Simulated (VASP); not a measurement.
# MgF2: the relaxed cell at several levels

Which functional gives the lattice of MgF2 as experiment finds it, and is a dearer one worth its cost? The levels: PBE, LDA, r2SCAN and PBE + D3(BJ). LASPH is on for some levels and off for others; the table marks which. The start is a cell from a database of measured crystal structures.

Calculated with VASP 6.6.1; PBE; plane waves and PAW (Mg, F), in the first sound run; inputs show where later runs differ.

### Step 1. The structure

Before any relaxation, the start is as follows. It takes space group P4_2/mnm (No. 136, tetragonal). The conventional cell has a = 4.597 Å, b = 4.597 Å, c = 3.038 Å, α = 90.00°, β = 90.00°, γ = 90.00°. Nearest to Mg lie 6 F at 1.96 to 1.99 Å. Nearest to F lie 3 Mg at 1.96 to 1.99 Å. Farther neighbours and most contacts between anions are not listed.

### Step 2. Relaxation with PBE

Properties are meant for the cell that this level of theory prefers, so cell and atoms are relaxed first (ISIF = 3) until forces and stress are small; EDIFFG sets the threshold. PBE, the usual starting point, adds the gradient of the density.

INCAR

```
SYSTEM = MgF2
PREC = Accurate
ENCUT = 560
EDIFF = 1E-06
NELM = 100
ISMEAR = -1
SIGMA = 0.05
LREAL = .FALSE.
ALGO = Normal
GGA = PE
NBANDS = 22
LORBIT = 11
LWAVE = .FALSE.
LCHARG = .FALSE.
KPAR = 2
IBRION = 2
NSW = 60
ISIF = 3
EDIFFG = -0.01
```

POSCAR

```
MgF2
1.0
    4.5967000000      0.0000000000      0.0000000000
    0.0000000000      4.5967000000      0.0000000000
    0.0000000000      0.0000000000      3.0376000000
Mg F
2 4
Direct
    0.0000000000      0.0000000000      0.0000000000
    0.5000000000      0.5000000000      0.5000000000
    0.3018000000      0.3018000000      0.0000000000
    0.1982000000      0.8018000000      0.5000000000
    0.6982000000      0.6982000000      0.0000000000
    0.8018000000      0.1982000000      0.5000000000
```

KPOINTS

```
Automatic mesh
0
Gamma
4 4 6
0 0 0
```

The projector-augmented-wave data sets are Mg and F (PBE family, release 64).

Started as:

```bash
mpirun -np 2 vasp_std
```

What it wrote:

```text
[banner, memory and clock lines left out]
running    2 mpi-ranks, on    1 nodes
 distrk:  each k-point on    1 cores,    2 groups
 distr:  one band on    1 cores,    1 groups

 POSCAR found type information on POSCAR MgF
 POSCAR found :  2 types and       6 ions
 LDA part: xc-table for (Slater+PW92), standard interpolation
 POSCAR, INCAR and KPOINTS ok, starting setup
 FFT: planning ... GRIDC
 FFT: planning ... GRID_SOFT
 FFT: planning ... GRID
 WAVECAR not read
 entering main loop
       N       E                     dE             d eps       ncg     rms          rms(c)
DAV:   1     0.199147584876E+03    0.19915E+03   -0.18914E+04  1088   0.146E+03
DAV:   2    -0.243749554068E+02   -0.22352E+03   -0.21625E+03  1368   0.328E+02
DAV:   3    -0.339990082878E+02   -0.96241E+01   -0.95967E+01  1302   0.675E+01
DAV:   4    -0.340571113717E+02   -0.58103E-01   -0.58097E-01  1224   0.603E+00
DAV:   5    -0.340574208507E+02   -0.30948E-03   -0.30946E-03  1266   0.438E-01    0.101E+01
DAV:   6    -0.314255982804E+02    0.26318E+01   -0.96219E+00  1224   0.234E+01    0.297E+00
DAV:   7    -0.314472468824E+02   -0.21649E-01   -0.11319E-01  1116   0.230E+00    0.190E+00
DAV:   8    -0.314779221313E+02   -0.30675E-01   -0.52887E-02  1176   0.254E+00    0.193E-01
DAV:   9    -0.314784737012E+02   -0.55157E-03   -0.33176E-03  1224   0.419E-01    0.765E-02
DAV:  10    -0.314787324452E+02   -0.25874E-03   -0.26053E-04  1182   0.143E-01    0.182E-02
DAV:  11    -0.314787311248E+02    0.13203E-05   -0.27141E-05  1266   0.426E-02    0.418E-03
DAV:  12    -0.314787316530E+02   -0.52816E-06   -0.28321E-06  1072   0.140E-02
   1 F= -.31478732E+02 E0= -.31478732E+02  d E =-.314787E+02
 curvature:   0.00 expect dE= 0.000E+00 dE for cont linesearch  0.000E+00
 trial: gam= 0.00000 g(F)=  0.592E-03 g(S)=  0.117E+00 ort = 0.000E+00 (trialstep = 0.100E+01)
 search vector abs. value=  0.117E+00
 bond charge predicted
       N       E                     dE             d eps       ncg     rms          rms(c)
DAV:   1    -0.324671391964E+02   -0.98841E+00   -0.15709E+01  1182   0.352E+01    0.780E+00
DAV:   2    -0.315526068965E+02    0.91453E+00   -0.35725E+00  1188   0.148E+01    0.938E-01
DAV:   3    -0.315412700802E+02    0.11337E-01   -0.30985E-02  1080   0.139E+00    0.459E-01
DAV:   4    -0.315359338880E+02    0.53362E-02   -0.48856E-03  1230   0.705E-01    0.653E-02
DAV:   5    -0.315359400221E+02   -0.61341E-05   -0.29011E-04  1194   0.131E-01    0.229E-02
DAV:   6    -0.315359372485E+02    0.27736E-05   -0.88352E-06  1188   0.267E-02    0.404E-03
DAV:   7    -0.315359371212E+02    0.12737E-06   -0.99404E-07   780   0.784E-03
   2 F= -.31535937E+02 E0= -.31535937E+02  d E =-.572055E-01
[...]
3 F= -.31535938E+02 E0= -.31535938E+02  d E =-.572068E-01
[...]
4 F= -.31537197E+02 E0= -.31537197E+02  d E =-.125818E-02
 trial-energy change:   -0.001258  1 .order   -0.001257   -0.001706   -0.000808
 step:   1.8981(harm=  1.8981)  dis= 0.00556  next Energy=   -31.537560 (dE=-0.162E-02)
 bond charge predicted
       N       E                     dE             d eps       ncg     rms          rms(c)
DAV:   1    -0.315370349138E+02    0.16189E-03   -0.45038E-01  1056   0.571E+00    0.155E-01
DAV:   2    -0.315377117196E+02   -0.67681E-03   -0.94139E-03  1224   0.759E-01    0.821E-02
DAV:   3    -0.315375934299E+02    0.11829E-03   -0.86428E-05  1188   0.107E-01    0.373E-02
DAV:   4    -0.315375657916E+02    0.27638E-04   -0.65902E-05  1242   0.838E-02    0.550E-03
DAV:   5    -0.315375668020E+02   -0.10104E-05   -0.10675E-05  1128   0.232E-02    0.441E-03
DAV:   6    -0.315375666744E+02    0.12763E-06   -0.16337E-07   564   0.517E-03
   5 F= -.31537567E+02 E0= -.31537567E+02  d E =-.162821E-02
 curvature:  -0.96 expect dE=-0.337E-05 dE for cont linesearch -0.463E-07
 trial: gam= 0.00140 g(F)=  0.574E-07 g(S)=  0.345E-05 ort = 0.913E-05 (trialstep = 0.118E+01)
 search vector abs. value=  0.354E-05
 reached required accuracy - stopping structural energy minimisation
```

The job ended after 18 s (2 MPI ranks of Intel Xeon 6975P-C (Granite Rapids), shared host; peak memory 0.37 GiB; 30 s of CPU time).

Lines that name or quote the potential files are left out of all logs, and their timing lines are given in words.

From OUTCAR (step 2):

```text
ion  position               nearest neighbor table
   1  0.000  0.000  0.000-   3 1.96   5 1.96   4 1.99   6 1.99   4 1.99   6 1.99   2 3.59   2 3.59
                             2 3.59   2 3.59   2 3.59   2 3.59   2 3.59   2 3.59
   2  0.500  0.500  0.500-   4 1.96   6 1.96   5 1.99   3 1.99   3 1.99   5 1.99   1 3.59   1 3.59
                             1 3.59   1 3.59   1 3.59   1 3.59   1 3.59   1 3.59
   3  0.302  0.302  0.000-   1 1.96   2 1.99   2 1.99
   4  0.198  0.802  0.500-   2 1.96   1 1.99   1 1.99
   5  0.698  0.698  0.000-   1 1.96   2 1.99   2 1.99
   6  0.802  0.198  0.500-   2 1.96   1 1.99   1 1.99

  LATTYP: Found a simple tetragonal cell.
 ALAT       =     4.5967000000
 C/A-ratio  =     0.6608218940

 Subroutine GETGRP returns: Found 16 space group operations
 (whereof  8 operations were pure point group operations)

The static configuration has the point symmetry D_2h.
 The point group associated with its full space group is D_4h.

 Found     24 irreducible k-points:

   k-points           NKPTS =     24   k-points in BZ     NKDIM =     24   number of bands    NBANDS=     22

   dimension x,y,z NGX =    36 NGY =   36 NGZ =   24
   dimension x,y,z NGXF=    72 NGYF=   72 NGZF=   48

   ENCUT  =  560.0 eV  41.16 Ry    6.42 a.u.   8.87  8.87  5.86*2*pi/ulx,y,z

   NELECT =      32.0000    total number of electrons

 k-points in reciprocal lattice and weights: Automatic mesh
   0.00000000  0.00000000  0.00000000       0.010
   0.25000000  0.00000000  0.00000000       0.042
   0.50000000  0.00000000  0.00000000       0.021
   0.25000000  0.25000000  0.00000000       0.042
   0.50000000  0.25000000  0.00000000       0.042
   0.50000000  0.50000000  0.00000000       0.010
   0.00000000  0.00000000  0.16666667       0.021
   0.25000000  0.00000000  0.16666667       0.083
   0.50000000  0.00000000  0.16666667       0.042
[...]
0.50000000  0.25000000  0.50000000       0.042
   0.50000000  0.50000000  0.50000000       0.010

 average (electrostatic) potential at core
       1 -38.3765       2 -38.3765       3 -77.5989       4 -77.5989       5 -77.5989
       6 -77.5989

 E-fermi :  -0.3694

 k-point     1 :       0.0000    0.0000    0.0000
  band No.  band energies     occupation
    ...
     12      -2.6071      2.00000
     13      -2.1483      2.00000
     14      -1.7401      2.00000
     15      -1.7401      2.00000
     16      -1.4224      2.00000
     17       5.4254      0.00000
     18      10.5857      0.00000
     19      10.5857      0.00000
     20      12.0632      0.00000
     21      12.7718      0.00000
    ...

 k-point     2 :       0.2500    0.0000    0.0000
  band No.  band energies     occupation
    ...
     12      -2.5405      2.00000
     13      -2.2200      2.00000
     14      -2.2155      2.00000
     15      -1.7783      2.00000
     16      -1.5614      2.00000
     17       6.1538      0.00000
     18       9.5619      0.00000
     19      10.9681      0.00000
     20      12.2092      0.00000
     21      13.3501      0.00000
    ...

 k-point     3 :       0.5000    0.0000    0.0000
  band No.  band energies     occupation
    ...
     12      -2.7505      2.00000
     13      -2.3784      2.00000
     14      -2.3784      2.00000
     15      -1.7857      2.00000
     16      -1.7857      2.00000
     17       7.7939      0.00000
     18       7.7939      0.00000
     19      11.8185      0.00000
     20      11.8185      0.00000
     21      13.8001      0.00000
    ...

  Total        0.0107583      0.0107583      0.0140530     -0.0000000      0.0000000      0.0000000
  in kB        0.2547027      0.2547027      0.3327041     -0.0000000      0.0000000      0.0000000
  external PRESSURE =       0.2807032 kB  Pullay stress =       0.0000000 kB

  energy-cutoff  :      560.00
  volume of cell :       67.67
      direct lattice vectors                 reciprocal lattice vectors
     4.684162536 -0.000000000  0.000000000     0.213485333  0.000000000  0.000000000
    -0.000000000  4.684162536  0.000000000     0.000000000  0.213485333  0.000000000
     0.000000000  0.000000000  3.084311220     0.000000000  0.000000000  0.324221497

 POSITION                                       TOTAL-FORCE (eV/Angst)
 -----------------------------------------------------------------------------------
     -0.00000      0.00000      0.00000         0.000000      0.000000      0.000000
      2.34208      2.34208      1.54216        -0.000000      0.000000      0.000000
      1.42116      1.42116      0.00000         0.000386      0.000386      0.000000
      0.92092      3.76325      1.54216        -0.000386      0.000386      0.000000
      3.26300      3.26300      0.00000        -0.000386     -0.000386     -0.000000
      3.76325      0.92092      1.54216         0.000386     -0.000386     -0.000000
 -----------------------------------------------------------------------------------
    total drift:                                0.000000     -0.000000     -0.000000

  FREE ENERGIE OF THE ION-ELECTRON SYSTEM (eV)
  ---------------------------------------------------
  free  energy   TOTEN  =       -31.5375666744 eV

  energy  without entropy=      -31.5375666743  energy(sigma->0) =      -31.53756667

 reached required accuracy - stopping structural energy minimisation

 total charge
# of ion       s       p       d       tot
------------------------------------------
    1        0.119   0.147   0.071   0.338
    2        0.119   0.147   0.071   0.338
    3        1.729   4.423   0.000   6.151
    4        1.729   4.423   0.000   6.151
    5        1.729   4.423   0.000   6.151
    6        1.729   4.423   0.000   6.151
--------------------------------------------------
tot          7.153  17.986   0.141  25.281

[... 3 further parts left out ...]
```

CONTCAR:

```
MgF2
   1.00000000000000
     4.6841625356304508   -0.0000000000000000    0.0000000000000000
    -0.0000000000000000    4.6841625356304508    0.0000000000000000
     0.0000000000000000    0.0000000000000000    3.0843112197270544
  Mg              F
     2     4
Direct
     0.0000000000000000    0.0000000000000000    0.0000000000000000
     0.5000000000000000    0.5000000000000000    0.5000000000000000
     0.3033976983263502    0.3033976983263502    0.0000000000000000
     0.1966023016736497    0.8033976983263502    0.5000000000000000
     0.6966023016736498    0.6966023016736498    0.0000000000000000
     0.8033976983263502    0.1966023016736497    0.5000000000000000
```

The gap is read on the k-mesh alone, so it is an upper bound where the band edges lie off the mesh. The run keeps the 16 symmetry operations of its start, so it cannot find a distortion of lower symmetry.

The steps of the relaxation:

| step | energy less that of the first step (eV) | largest force (eV/Å) | pressure (GPa) | volume (Å³) |
| --- | --- | --- | --- | --- |
| 1 | 0.0000 | 0.0554 | 5.49 | 64.18 |
| 2 | -0.0572 | 0.0854 | -0.07 | 67.65 |
| 3 | -0.0572 | 0.0852 | -0.03 | 67.63 |
| 4 | -0.0585 | 0.0406 | -0.01 | 67.65 |
| 5 | -0.0588 | 0.0005 | 0.03 | 67.67 |

| conventional cell, symmetrised | before | after | change |
| --- | --- | --- | --- |
| a (Å) | 4.597 | 4.684 | +1.9 % |
| b (Å) | 4.597 | 4.684 | +1.9 % |
| c (Å) | 3.038 | 3.084 | +1.5 % |
| volume (Å³/atom) | 10.70 | 11.28 | +5.4 % |

The atoms that moved most (Å, as changes of fractional coordinates times the final cell):

| atom | dx | dy | dz | length |
| --- | --- | --- | --- | --- |
| F5 | -0.007 | -0.007 | 0.000 | 0.011 |
| F4 | -0.007 | 0.007 | 0.000 | 0.011 |
| F6 | 0.007 | -0.007 | 0.000 | 0.011 |
| F3 | 0.007 | 0.007 | 0.000 | 0.011 |

The relaxed structure:

```xyz
6
Lattice="4.6842 0.0000 0.0000 0.0000 4.6842 0.0000 0.0000 0.0000 3.0843" Properties=species:S:1:pos:R:3 pbc="T T T"
Mg    0.0000    0.0000    0.0000
Mg    2.3421    2.3421    1.5422
F     1.4212    1.4212    0.0000
F     0.9209    3.7632    1.5422
F     3.2630    3.2630    0.0000
F     3.7632    0.9209    1.5422
```

A gap read on the k-mesh alone can miss the band edges.

Numbers from this step:

* electrons: 32
* bands: 22
* irreducible k-points: 24
* symmetry operations: 16
* free energy (TOTEN): -31.54 eV
* Fermi energy: -0.3694 eV
* pressure: 0.02807 GPa
* metallic: no
* valence top at k: 0, 0, 0
* conduction bottom at k: 0, 0, 0
* least direct gap at k: 0, 0, 0
* SCF cycles over all ionic steps: 34
* gap on the k-mesh: 6.848 eV
* least direct gap on the k-mesh: 6.848 eV

It ends with a largest force of 0.001 eV/Å and a pressure of 0.03 GPa. The volume lies +5.4 % from that of the database's start. The conventional cell has a = 4.684 and c = 3.084 Å.

(Continued in part 2 of 2.)

[Lines on the potential files, build, host, timing and source positions are cut from VASP's logs without a mark.]

[Logs are printed without paths, hosts, clocks, repeated set-up lines and the standing remarks that a program may print on its own settings, such as how far it seeks lower states.]

[Hosts, paths, dates, database ids (printed as entryN), source tags and the programs' standing remarks are cut or masked in the printed files.]

[A measured line is paired with the nearest computed mode of its activity, which favours agreement.]

[In band tables of VASP the shares of atoms and orbitals are scaled to a sum of 1 inside the atoms' spheres.]
